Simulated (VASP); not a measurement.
# A VASP study of CrPbO3 (PBEsol + U): structure first, properties next, part 6 of 9

What structure and properties does PBEsol + U give CrPbO3, and how near are they to the measured ones? The start is a computed cell from the Materials Project.

VASP 6.6.1, plane waves and PAW; the level of theory is named at each step.

Still holding for the runs below: The magnetic order is the lowest of the few collinear ones that converged above; longer or canted patterns were not tried. Experiment finds antiferromagnetic order in this phase (below 200 K, arxiv:2410.11649), so this ferromagnetic run describes another state.

So far, largest spin moment in the PAW sphere (μB): step 2 (magnetic order: ferromagnetic) 2.52; step 3 (magnetic order: antiferromagnetic, q = (0, 0, 1/2)) 2.48; step 4 (magnetic order: antiferromagnetic, q = (1/2, 1/2, 1/2)) 2.56; step 5 (magnetic order: antiferromagnetic, q = (1/2, 1/2, 0)) 2.55; step 7 (full relaxation (PBEsol + U)) 2.47. The relaxed cell has a = 3.861 Å (conventional setting).

### Step 8. Second relaxation

Level of this step: PBEsol, DFT+U (Cr d 4 eV), spin-polarised from a ferromagnetic start; plane waves and PAW (Cr_pv, Pb_d, O) (VASP).

The basis stayed that of the start cell while the cell moved. A rerun from the cell reached resets it; the error of the finite cutoff stays.

INCAR reads:

```
SYSTEM = CrPbO3
PREC = Accurate
ENCUT = 520
EDIFF = 1E-06
NELM = 100
ISMEAR = 0
SIGMA = 0.05
LREAL = .FALSE.
ALGO = Normal
GGA = PS
NBANDS = 32
ISPIN = 2
MAGMOM = 2.52 -0.06 -0.16 -0.16 -0.16
LDAU = .TRUE.
LDAUTYPE = 2
LDAUL = 2 -1 -1
LDAUU = 4 0 0
LDAUJ = 0 0 0
LDAUPRINT = 1
LASPH = .TRUE.
LMAXMIX = 4
LORBIT = 11
LWAVE = .FALSE.
LCHARG = .FALSE.
KPAR = 8
IBRION = 2
NSW = 60
ISIF = 3
EDIFFG = -0.01
```

POSCAR reads:

```
CrPbO3
1.0
    3.8606392452      0.0000000000      0.0000000000
    0.0000000000      3.8606392452      0.0000000000
    0.0000000000      0.0000000000      3.8606392452
Cr Pb O
1 1 3
Direct
    0.0000000000      0.0000000000      0.0000000000
    0.5000000000      0.5000000000      0.5000000000
    0.0000000000      0.0000000000      0.5000000000
    0.0000000000      0.5000000000      0.0000000000
    0.5000000000      0.0000000000      0.0000000000
```

KPOINTS reads:

```
Automatic mesh
0
Gamma
7 7 7
0 0 0
```

PAW data sets: Cr_pv, Pb_d and O (PBE family, release 64).

Run with:

```sh
mpirun -np 8 vasp_std
```

Log:

```text
[... set-up lines as in an earlier step ...]
 entering main loop
       N       E                     dE             d eps       ncg     rms          rms(c)
DAV:   1     0.534220471315E+03    0.53422E+03   -0.22541E+04  2568   0.166E+03
DAV:   2     0.110363798280E+02   -0.52318E+03   -0.48346E+03  2744   0.472E+02
DAV:   3    -0.416165702999E+02   -0.52653E+02   -0.51262E+02  3120   0.162E+02
DAV:   4    -0.433467311104E+02   -0.17302E+01   -0.17236E+01  3016   0.309E+01
DAV:   5    -0.434102716226E+02   -0.63541E-01   -0.63522E-01  3392   0.612E+00    0.297E+01
DAV:   6    -0.402139487071E+02    0.31963E+01   -0.89332E+01  3200   0.661E+01    0.364E+01
DAV:   7    -0.351848903658E+02    0.50291E+01   -0.64856E+01  2824   0.701E+01    0.132E+01
DAV:   8    -0.344599982867E+02    0.72489E+00   -0.33445E+00  2904   0.129E+01    0.459E+00
DAV:   9    -0.343733941809E+02    0.86604E-01   -0.14171E+00  3264   0.755E+00    0.244E+00
DAV:  10    -0.343942276448E+02   -0.20833E-01   -0.19780E-01  3232   0.288E+00    0.170E+00
DAV:  11    -0.343924253254E+02    0.18023E-02   -0.27084E-02  3472   0.120E+00    0.696E-01
DAV:  12    -0.343939465302E+02   -0.15212E-02   -0.27246E-02  3152   0.115E+00    0.255E-01
DAV:  13    -0.343943887966E+02   -0.44227E-03   -0.18104E-03  3144   0.329E-01    0.108E-01
DAV:  14    -0.343944963157E+02   -0.10752E-03   -0.21120E-04  3240   0.113E-01    0.432E-02
DAV:  15    -0.343945135013E+02   -0.17186E-04   -0.75306E-05  3280   0.564E-02    0.366E-02
DAV:  16    -0.343945244472E+02   -0.10946E-04   -0.53158E-05  3064   0.498E-02    0.612E-03
DAV:  17    -0.343945247576E+02   -0.31045E-06   -0.21830E-06  2408   0.117E-02
   1 F= -.34394525E+02 E0= -.34393089E+02  d E =-.343945E+02  mag=     2.0000
 curvature:   0.00 expect dE= 0.000E+00 dE for cont linesearch  0.000E+00
 trial: gam= 0.00000 g(F)=  0.000E+00 g(S)=  0.160E-04 ort = 0.000E+00 (trialstep = 0.100E+01)
 search vector abs. value=  0.160E-04
 reached required accuracy - stopping structural energy minimisation
```

The job ended after 16 s (8 MPI ranks of AMD EPYC 7R43, shared host; peak memory 1.7 GiB).

Parts of OUTCAR (step 8):

```text
   ENCUT  =  520.0 eV  38.22 Ry    6.18 a.u.   7.18  7.18  7.18*2*pi/ulx,y,z

   NELECT =      44.0000    total number of electrons

atom =   1  type =  1  l = 2

 onsite density matrix

spin component  1

  0.8472 -0.0000 -0.0000 -0.0000 -0.0000
 -0.0000  0.8472  0.0000 -0.0000  0.0000
 -0.0000  0.0000  0.3490 -0.0000  0.0000
 -0.0000 -0.0000 -0.0000  0.8472 -0.0000
 -0.0000  0.0000  0.0000 -0.0000  0.3490

spin component  2

  0.0834  0.0000  0.0000  0.0000  0.0000
  0.0000  0.0834 -0.0000  0.0000 -0.0000
  0.0000 -0.0000  0.2705  0.0000 -0.0000
  0.0000  0.0000  0.0000  0.0834  0.0000
  0.0000 -0.0000 -0.0000  0.0000  0.2705

 occupancies and eigenvectors

  o =  0.0834  v =  0.0000  0.0000  0.0000  0.0000  0.0000 -0.0246 -0.3662 -0.0000  0.9302 -0.0000      0.0000  0.0000  0.0000  0.0000  0.0000  0.0000  0.0000  0.0000  0.0000  0.0000
  o =  0.0834  v =  0.0000  0.0000  0.0000  0.0000  0.0000 -0.0234  0.9304  0.0000  0.3657  0.0000      0.0000  0.0000  0.0000  0.0000  0.0000  0.0000  0.0000  0.0000  0.0000  0.0000
  o =  0.0834  v =  0.0000  0.0000  0.0000  0.0000  0.0000  0.9994  0.0128 -0.0000  0.0315 -0.0000      0.0000  0.0000  0.0000  0.0000  0.0000  0.0000  0.0000  0.0000  0.0000  0.0000
  o =  0.2705  v =  0.0000  0.0000  0.0000  0.0000  0.0000 -0.0000 -0.0000 -1.0000 -0.0000 -0.0095      0.0000  0.0000  0.0000  0.0000  0.0000  0.0000  0.0000  0.0000  0.0000  0.0000
  o =  0.2705  v =  0.0000  0.0000  0.0000  0.0000  0.0000  0.0000 -0.0000 -0.0095  0.0000  1.0000      0.0000  0.0000  0.0000  0.0000  0.0000  0.0000  0.0000  0.0000  0.0000  0.0000
  o =  0.3490  v =  0.0000  0.0000  0.9993 -0.0000 -0.0367  0.0000  0.0000  0.0000  0.0000  0.0000      0.0000  0.0000  0.0000  0.0000  0.0000  0.0000  0.0000  0.0000  0.0000  0.0000
  o =  0.3490  v =  0.0000 -0.0000  0.0367  0.0000  0.9993  0.0000  0.0000  0.0000  0.0000  0.0000      0.0000  0.0000  0.0000  0.0000  0.0000  0.0000  0.0000  0.0000  0.0000  0.0000
  o =  0.8472  v =  1.0000  0.0000  0.0000  0.0000  0.0000  0.0000  0.0000  0.0000  0.0000  0.0000      0.0000  0.0000  0.0000  0.0000  0.0000  0.0000  0.0000  0.0000  0.0000  0.0000
  o =  0.8472  v =  0.0000  0.9421 -0.0000  0.3352  0.0000  0.0000  0.0000  0.0000  0.0000  0.0000      0.0000  0.0000  0.0000  0.0000  0.0000  0.0000  0.0000  0.0000  0.0000  0.0000
  o =  0.8472  v =  0.0000  0.3352 -0.0000 -0.9421  0.0000  0.0000  0.0000  0.0000  0.0000  0.0000      0.0000  0.0000  0.0000  0.0000  0.0000  0.0000  0.0000  0.0000  0.0000  0.0000

 E-fermi :   6.5217

 spin component 1
 k-point     1 :       0.0000    0.0000    0.0000
  band No.  band energies     occupation
    ...
     20       5.0328      1.00000
     21       5.0328      1.00000
     22       5.4482      1.00000
     23       5.4482      1.00000
     24       5.4482      1.00000
     25       8.1243      0.00000
     26       8.1247      0.00000
     27      11.7352      0.00000
     28      14.6143      0.00000
     29      14.6143      0.00000
    ...

 k-point     2 :       0.1429    0.0000    0.0000
  band No.  band energies     occupation
    ...
     20       5.1173      1.00000
     21       5.2790      1.00000
     22       5.2791      1.00000
     23       5.6303      1.00000
     24       5.6304      1.00000
     25       8.1246      0.00000
     26       8.7983      0.00000
     27      11.7353      0.00000
     28      13.2575      0.00000
     29      14.3304      0.00000
    ...

  Total       -0.0235430     -0.0235430     -0.0235430      0.0000000      0.0000000      0.0000000
  in kB       -0.6555335     -0.6555335     -0.6555335      0.0000000      0.0000000      0.0000000
  external PRESSURE =      -0.6555335 kB  Pullay stress =       0.0000000 kB

 POSITION                                       TOTAL-FORCE (eV/Angst)
 -----------------------------------------------------------------------------------
      0.00000      0.00000      0.00000         0.000000      0.000000      0.000000
      1.93032      1.93032      1.93032         0.000000      0.000000      0.000000
      0.00000      0.00000      1.93032         0.000000      0.000000      0.000000
      0.00000      1.93032      0.00000         0.000000      0.000000      0.000000
      1.93032      0.00000      0.00000         0.000000      0.000000      0.000000
 -----------------------------------------------------------------------------------
    total drift:                                0.000000     -0.000000      0.000000

  FREE ENERGIE OF THE ION-ELECTRON SYSTEM (eV)
  ---------------------------------------------------
  free  energy   TOTEN  =       -34.3945247576 eV

  energy  without entropy=      -34.3916532596  energy(sigma->0) =      -34.39308901

[... 6 parts as in an earlier step ...]

[... 17 further parts left out ...]
```

Little changed from the start: no atom moved by 0.005 Å and no cell edge by 0.1 %.

Numbers from this step:

- free energy (TOTEN): -34.39 eV
- energy at zero smearing: -34.39 eV
- Fermi energy: 6.522 eV
- pressure: -0.06555 GPa
- moment of the cell, from the last line of the log: 2 μB
- SCF cycles over all ionic steps: 17

It ends with forces that vanish by symmetry and a pressure of -0.07 GPa. The volume moved by under 0.01 %: the run met its threshold at the first step.

### Step 9. Single point with fields (PBEsol + U)

The relaxed cell gets a fresh self-consistent run, on a basis set for its own volume, to fix the density and to check the remaining stress.

INCAR: that of step 8 with these lines changed.

```diff
@@ -23,7 +23,5 @@
 LWAVE = .FALSE.
-LCHARG = .FALSE.
-KPAR = 8
-IBRION = 2
-NSW = 60
-ISIF = 3
-EDIFFG = -0.01
+LCHARG = .TRUE.
+ISIF = 2
+LELF = .TRUE.
+LVHAR = .TRUE.
```

POSCAR is that of step 8.

KPOINTS is that of step 8.

Run with:

```sh
mpirun -np 8 vasp_std
```

Log:

```text
[banner, memory and clock lines left out]
running    8 mpi-ranks, on    1 nodes
 distrk:  each k-point on    8 cores,    1 groups
 distr:  one band on    1 cores,    8 groups

 POSCAR found type information on POSCAR CrPbO
 POSCAR found :  3 types and       5 ions
 [... a notice as in an earlier step ...]

 [... a notice as in an earlier step ...]

 LDA part: xc-table for (Slater+PW92), standard interpolation
 POSCAR, INCAR and KPOINTS ok, starting setup
 FFT: planning ... GRIDC
 FFT: planning ... GRID_SOFT
 FFT: planning ... GRID
 WAVECAR not read
 entering main loop
       N       E                     dE             d eps       ncg     rms          rms(c)
[... 1 cycle as in an earlier step ...]
DAV:   2     0.110363798285E+02   -0.52318E+03   -0.48346E+03  2744   0.472E+02
DAV:   3    -0.416165702983E+02   -0.52653E+02   -0.51262E+02  3120   0.162E+02
DAV:   4    -0.433467311105E+02   -0.17302E+01   -0.17236E+01  3016   0.309E+01
DAV:   5    -0.434102716219E+02   -0.63541E-01   -0.63522E-01  3392   0.612E+00    0.297E+01
DAV:   6    -0.402139487065E+02    0.31963E+01   -0.89332E+01  3200   0.661E+01    0.364E+01
DAV:   7    -0.351848903655E+02    0.50291E+01   -0.64856E+01  2824   0.701E+01    0.132E+01
DAV:   8    -0.344599982856E+02    0.72489E+00   -0.33445E+00  2904   0.129E+01    0.459E+00
DAV:   9    -0.343733941808E+02    0.86604E-01   -0.14171E+00  3264   0.755E+00    0.244E+00
DAV:  10    -0.343942276446E+02   -0.20833E-01   -0.19780E-01  3232   0.288E+00    0.170E+00
DAV:  11    -0.343924253264E+02    0.18023E-02   -0.27084E-02  3472   0.120E+00    0.696E-01
DAV:  12    -0.343939465304E+02   -0.15212E-02   -0.27246E-02  3152   0.115E+00    0.255E-01
DAV:  13    -0.343943887970E+02   -0.44227E-03   -0.18104E-03  3144   0.329E-01    0.108E-01
[... 1 cycle as in an earlier step ...]
DAV:  15    -0.343945135017E+02   -0.17186E-04   -0.75306E-05  3280   0.564E-02    0.366E-02
DAV:  16    -0.343945244476E+02   -0.10946E-04   -0.53158E-05  3064   0.498E-02    0.612E-03
DAV:  17    -0.343945247577E+02   -0.31008E-06   -0.21830E-06  2408   0.117E-02
   1 F= -.34394525E+02 E0= -.34393089E+02  d E =-.287150E-02  mag=     2.0000
```

Run time: 16 s. Hardware: 8 MPI ranks; peak memory 0.82 GiB; 2 min of CPU time.

Parts of OUTCAR (step 9):

```text
   NELECT =      44.0000    total number of electrons

atom =   1  type =  1  l = 2

 onsite density matrix

spin component  1

  0.8472 -0.0000  0.0000  0.0000 -0.0000
 -0.0000  0.8472 -0.0000 -0.0000 -0.0000
  0.0000 -0.0000  0.3490  0.0000 -0.0000
  0.0000 -0.0000  0.0000  0.8472 -0.0000
 -0.0000 -0.0000 -0.0000 -0.0000  0.3490

spin component  2

  0.0834  0.0000 -0.0000 -0.0000  0.0000
  0.0000  0.0834  0.0000  0.0000 -0.0000
 -0.0000  0.0000  0.2705 -0.0000  0.0000
 -0.0000  0.0000 -0.0000  0.0834 -0.0000
  0.0000 -0.0000  0.0000 -0.0000  0.2705

 occupancies and eigenvectors

  o =  0.0834  v =  0.0000  0.0000  0.0000  0.0000  0.0000  0.9991 -0.0426  0.0000  0.0075 -0.0000      0.0000  0.0000  0.0000  0.0000  0.0000  0.0000  0.0000  0.0000  0.0000  0.0000
  o =  0.0834  v =  0.0000  0.0000  0.0000  0.0000  0.0000 -0.0426 -0.9991 -0.0000 -0.0037  0.0000      0.0000  0.0000  0.0000  0.0000  0.0000  0.0000  0.0000  0.0000  0.0000  0.0000
  o =  0.0834  v =  0.0000  0.0000  0.0000  0.0000  0.0000 -0.0076 -0.0034  0.0000  1.0000 -0.0000      0.0000  0.0000  0.0000  0.0000  0.0000  0.0000  0.0000  0.0000  0.0000  0.0000
  o =  0.2705  v =  0.0000  0.0000  0.0000  0.0000  0.0000 -0.0000 -0.0000  0.9967 -0.0000 -0.0815      0.0000  0.0000  0.0000  0.0000  0.0000  0.0000  0.0000  0.0000  0.0000  0.0000
  o =  0.2705  v =  0.0000  0.0000  0.0000  0.0000  0.0000  0.0000  0.0000  0.0815  0.0000  0.9967      0.0000  0.0000  0.0000  0.0000  0.0000  0.0000  0.0000  0.0000  0.0000  0.0000
  o =  0.3490  v =  0.0000  0.0000  0.0711 -0.0000  0.9975  0.0000  0.0000  0.0000  0.0000  0.0000      0.0000  0.0000  0.0000  0.0000  0.0000  0.0000  0.0000  0.0000  0.0000  0.0000
  o =  0.3490  v =  0.0000 -0.0000  0.9975  0.0000 -0.0711  0.0000  0.0000  0.0000  0.0000  0.0000      0.0000  0.0000  0.0000  0.0000  0.0000  0.0000  0.0000  0.0000  0.0000  0.0000
  o =  0.8472  v =  0.0000  0.1739  0.0000  0.9848 -0.0000  0.0000  0.0000  0.0000  0.0000  0.0000      0.0000  0.0000  0.0000  0.0000  0.0000  0.0000  0.0000  0.0000  0.0000  0.0000
  o =  0.8472  v =  0.0000  0.9848 -0.0000 -0.1739  0.0000  0.0000  0.0000  0.0000  0.0000  0.0000      0.0000  0.0000  0.0000  0.0000  0.0000  0.0000  0.0000  0.0000  0.0000  0.0000
  o =  0.8472  v =  1.0000  0.0000  0.0000  0.0000  0.0000  0.0000  0.0000  0.0000  0.0000  0.0000      0.0000  0.0000  0.0000  0.0000  0.0000  0.0000  0.0000  0.0000  0.0000  0.0000

 E-fermi :   6.5217

  Total       -0.0235429     -0.0235429     -0.0235429      0.0000000     -0.0000000      0.0000000
  in kB       -0.6555316     -0.6555316     -0.6555316      0.0000000     -0.0000000      0.0000000
  external PRESSURE =      -0.6555316 kB  Pullay stress =       0.0000000 kB

  FREE ENERGIE OF THE ION-ELECTRON SYSTEM (eV)
  ---------------------------------------------------
  free  energy   TOTEN  =       -34.3945247577 eV

  energy  without entropy=      -34.3916532597  energy(sigma->0) =      -34.39308901

[... 24 parts as in an earlier step ...]

[... 2 further parts left out ...]
```

With spin, VASP writes an ELF for each channel.

This step gave:

```
electronic steps : 17
```

Valence electrons inside each PAW sphere by angular momentum. Sphere charges, by row:

| atom | s (e) | p (e) | d (e) | tot (e) |
| --- | --- | --- | --- | --- |
| Cr1 | 0.335 | 6.434 | 3.994 | 10.76 |
| Pb2 | 1.468 | 0.391 | 9.868 | 11.73 |
| O3 | 1.567 | 3.416 | 0 | 4.983 |
| O4 | 1.567 | 3.416 | 0 | 4.983 |
| O5 | 1.567 | 3.416 | 0 | 4.983 |

Spin density in the ac plane at fractional y = 0.000, with atoms of Cr and O within 0.2 Å of it.

Ten even steps from '0' (-0.2 e/Å³) to '9' (3.1 e/Å³), each cell a mean:
```
75200000000136
33100000000123
01100000000011
00000000000000
00000000000000
00000000000000
00000000000000
00000000000000
00000000000000
00000000000000
00000000000000
12100000000112
65200000000135
96100000000037
```
Columns run along a (3.9 Å), rows up along c (3.9 Å). Atoms in or near the plane, at fractional coordinates: Cr at (0.00, 0.00), O at (0.00, 0.50), O at (0.50, 0.00).

Electrostatic potential energy in the ac plane at fractional y = 0.000, with atoms of Cr and O within 0.2 Å of it. With pseudopotentials it is smooth inside the atoms' cores, unlike the true potential.

Ten even steps from '_' (-56 eV) to '@' (4 eV), each cell a mean:
```
____--**%%++..__..**%%++::__
..::++%%@@%%++==**%%@@##==::
++**##@@@@@@@@@@@@@@@@%%##++
%%%%@@@@@@@@@@@@@@@@@@@@@@%%
++##@@@@@@@@@@@@@@@@@@@@%%**
__::##@@@@@@@@@@@@@@@@@@**..
..__**@@@@@@@@@@@@@@@@@@==__
__..##@@@@@@@@@@@@@@@@@@++..
--++%%@@@@@@@@@@@@@@@@@@%%++
%%%%@@@@@@@@@@@@@@@@@@@@@@%%
**##%%@@@@@@@@@@@@@@@@@@%%**
::--**%%@@%%##**##@@@@##++--
____--##%%++..__::##%%**::__
____::**%%--__..__++%%++..__
```
Columns run along a (3.9 Å; values clipped at the 3rd and 97th percentile), rows up along c (3.9 Å). Atoms in or near the plane, at fractional coordinates: Cr at (0.00, 0.00), O at (0.00, 0.50), O at (0.50, 0.00).

ELF of up spins in the ac plane at fractional y = 0.000, with atoms of Cr and O within 0.2 Å of it. It is the smooth field of the valence electrons, not physical close to the nuclei.

Ten even steps from '_' (0.01) to '@' (0.81), each cell a mean:
```
__::::..**@@%%##@@@@==..--..
::----..==@@@@@@@@%%--::----
..::....::**%%@@%%==....::..
====--....::====--......--==
@@@@##--..__....____..==%%@@
%%@@@@**::__________--%%@@@@
++%%@@%%--________..==@@@@##
##@@@@##::________..==%%@@%%
@@@@%%++..__________::**@@@@
****==..__..::--::....::==**
..........++##%%**--........
::----..==%%@@@@@@##--..--::
__::--..**@@@@%%@@@@==::--::
____::..**@@##++%%@@==..::__
```
Columns run along a (3.9 Å), rows up along c (3.9 Å). Atoms in or near the plane, at fractional coordinates: Cr at (0.00, 0.00), O at (0.00, 0.50), O at (0.50, 0.00).

In this run the pressure is -0.07 GPa, small enough to go on.

[end of part 6 of 9]

[Lines on the potential files, build, host, timing and source positions are cut from VASP's logs without a mark.]

[Logs are printed without paths, hosts, clocks, repeated set-up lines and the standing remarks that a program may print on its own settings, such as how far it seeks lower states.]

[Hosts, paths, dates, database ids (printed as entryN), source tags and the programs' standing remarks are cut or masked in the printed files.]

[A measured line is paired with the nearest computed mode of its activity, which favours agreement.]

[In band tables of VASP the shares of atoms and orbitals are scaled to a sum of 1 inside the atoms' spheres.]
